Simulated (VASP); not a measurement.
# BiPbBrO2 (I4mm) in VASP: single point with PBEsol

Aim: the single point of BiPbBrO2 with PBEsol.

Program: VASP 6.6.1. These are calculated values, not measurements. Logs are shortened: lines on timing, memory, paths and dates and some standing lists are left out, and cuts for length are marked.

### 1 The cell of the first run

The structure is tetragonal, space group I4mm (No. 107). The conventional cell has a = 3.953 Å, b = 3.953 Å, c = 12.846 Å, α = 90.00°, β = 90.00°, γ = 90.00°. Within 3.0 Å of Bi (site symmetry 4mm) lie 4 O at 2.26 Å. Within 3.2 Å of Pb (site symmetry 4mm) lie 4 O at 2.39 Å. Within 4.6 Å of Br (site symmetry 4mm) lie 5 Bi at 3.38 to 4.53 Å and 5 Pb at 3.49 to 4.34 Å and 8 O at 3.59 to 3.95 Å and 4 Br at 3.95 Å. Within 3.0 Å of O (site symmetry 2mm) lie 2 Bi at 2.26 Å and 2 Pb at 2.39 Å and 4 O at 2.80 Å.

### 2 Single point, PBEsol

Contents of INCAR:

```
  PREC = Accurate
  ENCUT = 520
  EDIFF = 1E-6
  ISMEAR = 0
  SIGMA = 0.02
  LREAL = F
  LASPH = T
  NELM = 100
  ALGO = Normal
  ISIF = 2
  LWAVE = F
  LCHARG = F
  GGA = PS
  NBANDS = 32
```

Contents of KPOINTS:

```
Automatic mesh
0
Gamma
  10 10 10
```

Contents of POSCAR:

```
BiPbBrO2
1.0
   -1.9764179024      1.9764179024      6.4228457822
    1.9764179024     -1.9764179024      6.4228457822
    1.9764179024      1.9764179024     -6.4228457822
Bi Pb Br O
1 1 1 2
Direct
    0.3430200465      0.3430200465      0.0000000000
    0.6527117701      0.6527117701      0.0000000000
    0.9904134003      0.9904134003      0.0000000000
    0.7569268916      0.2569268916      0.5000000000
    0.2569268916      0.7569268916      0.5000000000
```

Potentials or basis: VASP PAW PBE potentials, release 64 (Bi_d, Pb_d, Br, O).

Started as:

```sh
> cat potpaw_PBE.64/Bi_d/POTCAR potpaw_PBE.64/Pb_d/POTCAR potpaw_PBE.64/Br/POTCAR potpaw_PBE.64/O/POTCAR > POTCAR
> mpirun -np 1 vasp_std > vasp.out
```

OUTCAR:

```text
PREC = Accurate
   ENCUT = 520
   EDIFF = 1E-6
   ISMEAR = 0
   LREAL = F
   LASPH = T
   NELM = 100
   ISIF = 2
   GGA = PS

 ion  position               nearest neighbor table
   1  0.343  0.343  0.000-   4 2.26   5 2.26   5 2.26   4 2.26   2 3.71   2 3.71   2 3.71   2 3.71
                             2 3.98
   2  0.653  0.653  0.000-   5 2.39   4 2.39   4 2.39   5 2.39   1 3.71   1 3.71   1 3.71   1 3.71
                             1 3.98
   3  0.990  0.990  0.000-
   4  0.757  0.257  0.500-   1 2.26   1 2.26   2 2.39   2 2.39
   5  0.257  0.757  0.500-   1 2.26   1 2.26   2 2.39   2 2.39

  LATTYP: Found a body centered tetragonal cell.
 ALAT       =     3.9528358048
 C/A-ratio  =     3.2497407428

  Lattice vectors:

 A1 = (  -1.9764179024,   1.9764179024,   6.4228457822)
 A2 = (   1.9764179024,  -1.9764179024,   6.4228457822)
 A3 = (   1.9764179024,   1.9764179024,  -6.4228457822)

Analysis of symmetry for initial positions (statically):
=====================================================================
 Subroutine PRICEL returns:
 Original cell was already a primitive cell.

 Routine SETGRP: Setting up the symmetry group for a
 body centered tetragonal supercell.

 Subroutine GETGRP returns: Found  8 space group operations
 (whereof  8 operations were pure point group operations)
 out of a pool of 16 trial point group operations.

The static configuration has the point symmetry C_4v.

Analysis of symmetry for dynamics (positions and initial velocities):
=====================================================================
 Subroutine PRICEL returns:
 Original cell was already a primitive cell.

 Routine SETGRP: Setting up the symmetry group for a
 body centered tetragonal supercell.

 Subroutine GETGRP returns: Found  8 space group operations
 (whereof  8 operations were pure point group operations)
 out of a pool of 16 trial point group operations.

The dynamic configuration has the point symmetry C_4v.

 Subroutine INISYM returns: Found  8 space group operations
 (whereof  8 operations are pure point group operations),
 and found     1 'primitive' translations

----------------------------------------------------------------------------------------

                                     Primitive cell
[... 90 lines left out ...]
   ICHARG =      2    charge: 1-file 2-atom 10-const
   ISPIN  =      1    spin polarized calculation?
   LNONCOLLINEAR =      F non collinear calculations
   LSORBIT =      F    spin-orbit coupling
   LASPH  =      T    aspherical Exc in radial PAW
   ENCUT  =  520.0 eV  38.22 Ry    6.18 a.u.  13.02 13.02 13.02*2*pi/ulx,y,z
   NELM   =    100;   NELMIN=  2; NELMDL= -5     # of ELM steps
   EDIFF  = 0.1E-05   stopping-criterion for ELM
   LREAL  =      F    real-space projection
   EDIFFG = 0.1E-04   stopping-criterion for IOM
   NSW    =      0    number of steps for IOM
   IBRION =     -1    ionic relax: 0-MD 1-quasi-New 2-CG
   NFREE  =      0    steps in history (QN), initial steepest desc. (CG)
   ISIF   =      2    stress and relaxation
   ISYM   =      2    0-nonsym 1-usesym 2-fastsym
   POTIM  = 0.5000    time-step for ionic-motion
   TEBEG  =    0.0;   TEEND  =   0.0 temperature during run
   PSTRESS=    0.0 pullay stress
   NELECT =      48.0000    total number of electrons
   NUPDOWN=      -1.0000    fix difference up-down
   EMIN   =  10.00;   EMAX   =-10.00  energy-range for DOS
   EFERMI =   0.00;   METHOD = LEGACY
   ISMEAR =     0;   SIGMA  =   0.02  broadening in eV -4-tet -1-fermi 0-gaus
   EFERMI_NEDOS =   21; number of points for ismear=-14 and -15
   IALGO  =     38    algorithm
   IMIX   =      4    mixing-type and parameters
     AMIX     =   0.40;   BMIX     =  1.00
     AMIX_MAG =   1.60;   BMIX_MAG =  1.00
  volume/ion in A,a.u.               =      20.07       135.45
  Fermi-wavevector in a.u.,A,eV,Ry     =   1.280286  2.419389 22.301738  1.639131
  Thomas-Fermi vector in A             =   2.412722
   LORBIT       =      0    0 simple, 1 ext, 2 COOP (PROOUT), +10 PAW based schemes
   GGA     = PS    functional components
   LHFCALC =     F    Hartree Fock is set to
   AEXX    =    0.0000 exact exchange contribution
   IVDW    =     0    specifies the selected vdW correction
   LEPSILON=     F    determine dielectric tensor
   LRPA    =     F    only Hartree local field effects (RPA)
 non-spin polarized calculation
 Gauss-broadening in eV      SIGMA  =   0.02
  energy-cutoff  :      520.00
  volume of cell :      100.36
 maximum number of plane-waves:      2751
 NGX is ok and might be reduce to    54
   NGX = 27   NGY = 27   NGZ = 27

 number of electron      48.0000000 magnetization

 Free energy of the ion-electron system (eV)
  ---------------------------------------------------
  ext. energy  EPLUGINS =         0.00000000
  ---------------------------------------------------
  free energy    TOTEN  =       -26.69230704 eV

  energy without entropy =      -26.69230704  energy(sigma->0) =      -26.69230704

 E-fermi :   4.6511     XC(G=0): -10.2924

 val. band max:        4.5667313914   @ k =  -0.3000   0.3000   0.3000
 cond. band min:       6.2156775359   @ k =   0.0000   0.0000   0.0000
 fundamental gap:      1.6489461445
 Fermi energy:         4.6510955190

 k-point     1 :       0.0000    0.0000    0.0000
  band No.  band energies     occupation
      1     -17.6531      2.00000
      2     -17.5211      2.00000
      3     -17.5038      2.00000
      4     -17.5038      2.00000
      5     -17.4219      2.00000
      6     -13.7418      2.00000
[... 829 lines left out ...]
     31      12.9228      0.00000
     32      14.5297      0.00000

 [... further k-points ...]
[... 5 lines left out ...]
  --------------------------------------------------------------------------------------
  -------------------------------------------------------------------------------------
  Total        0.0645875      0.0645875      0.0278494      0.0000000     -0.0000000      0.0000000
  in kB        1.0311311      1.0311311      0.4446115      0.0000000     -0.0000000      0.0000000
  external PRESSURE =       0.8356245 kB  Pullay stress =       0.0000000 kB

 VOLUME and BASIS-vectors are now :
 -----------------------------------------------------------------------------
  energy-cutoff  :      520.00
  volume of cell :      100.36
      direct lattice vectors                 reciprocal lattice vectors
    -1.976417902  1.976417902  6.422845782     0.000000000  0.252982934  0.077847113
     1.976417902 -1.976417902  6.422845782     0.252982934  0.000000000  0.077847113
     1.976417902  1.976417902 -6.422845782     0.252982934  0.252982934  0.000000000

 POSITION                                       TOTAL-FORCE (eV/Angst)
 -----------------------------------------------------------------------------------
      0.00000      0.00000      4.40633        -0.000000     -0.000000      0.060316
      0.00000      0.00000      8.38453         0.000000      0.000000     -0.030541
      0.00000      0.00000     12.72255         0.000000      0.000000     -0.000299
      0.00000      1.97642      3.30040         0.000000     -0.000000     -0.014738
      1.97642      0.00000      3.30040        -0.000000      0.000000     -0.014738
 -----------------------------------------------------------------------------------
    total drift:                                0.000000      0.000000     -0.000275

  FREE ENERGIE OF THE ION-ELECTRON SYSTEM (eV)
  ---------------------------------------------------
  free  energy   TOTEN  =       -26.6923070401 eV

  energy  without entropy=      -26.6923070401  energy(sigma->0) =      -26.69230704
```

Run time: 17 min. Hardware: 1 thread of Intel Xeon Platinum 8124M at 3.00GHz (Skylake/Cascade Lake), shared host; peak memory 0.66 GiB.

What came out:

| Item | Value |
| --- | --- |
| Free energy | -26.6923 eV |
| Pressure | 0.1 GPa |
| Largest force | 0.060 eV/Å |
| Band gap on the k mesh | 1.65 eV (least direct gap 1.92 eV) |

Forces in eV/Å, atoms in the order of the input:
```
Bi   0.000  0.000  0.060
Pb   0.000  0.000 -0.031
Br   0.000  0.000  0.000
O    0.000  0.000 -0.015
O    0.000  0.000 -0.015
```

Levels at points of the mesh, in eV from the valence-band top:
```tsv
k point	band 20	band 21	band 22	band 23	band 24	band 25	band 26	band 27	band 28	band 29
(0.00, 0.00, 0.00)	-1.59	-1.59	-1.25	-1.25	-0.28	1.65	4.84	5.46	5.46	6.70
(0.50, 0.00, 0.00)	-2.49	-1.38	-1.08	-1.00	-0.10	3.47	4.67	5.21	5.45	5.95
(0.50, 0.50, 0.00)	-2.12	-1.94	-1.24	-1.13	-0.57	2.43	4.17	4.77	4.90	6.62
(0.50, 0.50, 0.50)	-1.47	-1.47	-1.18	-1.18	-0.55	1.91	4.41	4.67	4.67	6.68
```

Caveat: the PAW data sets were made with another functional, which shifts forces and pressure a little; spin-orbit coupling is left out, which moves the levels of the heavy elements. A k mesh can miss the band edges.
